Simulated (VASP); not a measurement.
Si: single point with revPBE+D3(BJ)

Si:

```
CELL_PARAMETERS angstrom
0.00000 2.77523 2.77523
2.77523 0.00000 2.77523
2.77523 2.77523 0.00000
ATOMIC_POSITIONS crystal
Si 0.50000 0.50000 0.50000
Si 0.75000 0.75000 0.75000
```

```yaml
Program: VASP 6.6.1
Task: single point
Functional: revPBE
Dispersion: D3(BJ)
Potentials_or_basis: VASP PAW PBE potentials, release 64 (Si)
Cutoff: 520 eV
k_mesh: 8 × 8 × 8
Occupations: fermi-dirac, width 0.05 eV
Spin: no spin polarisation
Dipole_correction: no
Further_INCAR_settings: ALGO = Normal; EDIFF = 1e-06; NBANDS = 11
```

```json
{
 "Pressure": "-6.3 GPa",
 "Band gap on the k mesh": "0.76 eV, indirect (least direct gap 2.51 eV)",
 "Dispersion energy per atom": "-0.577 eV"
}
```

Levels at points of the mesh, in eV from the valence-band top:
| k point | band 1 | band 2 | band 3 | band 4 | band 5 | band 6 | band 7 | band 8 | band 9 |
| --- | --- | --- | --- | --- | --- | --- | --- | --- | --- |
| (0.00, 0.00, 0.00) | -11.50 | 0.00 | 0.00 | 0.00 | 2.54 | 2.54 | 2.54 | 2.73 | 7.64 |
| (0.50, 0.00, 0.00) | -9.33 | -6.65 | -1.14 | -1.14 | 1.37 | 3.37 | 3.37 | 7.74 | 10.35 |
| (0.50, 0.50, 0.00) | -7.59 | -7.59 | -2.68 | -2.68 | 0.88 | 0.88 | 9.60 | 9.60 | 10.75 |

Run time: 25 s on 1 thread of AMD EPYC 7R13, with other jobs on the host, peak memory 0.14 GiB.

Caveat: the PAW data sets were made with another functional, which shifts forces and pressure a little. Expect the measured gap to be larger: semilocal functionals such as revPBE lack the derivative discontinuity.
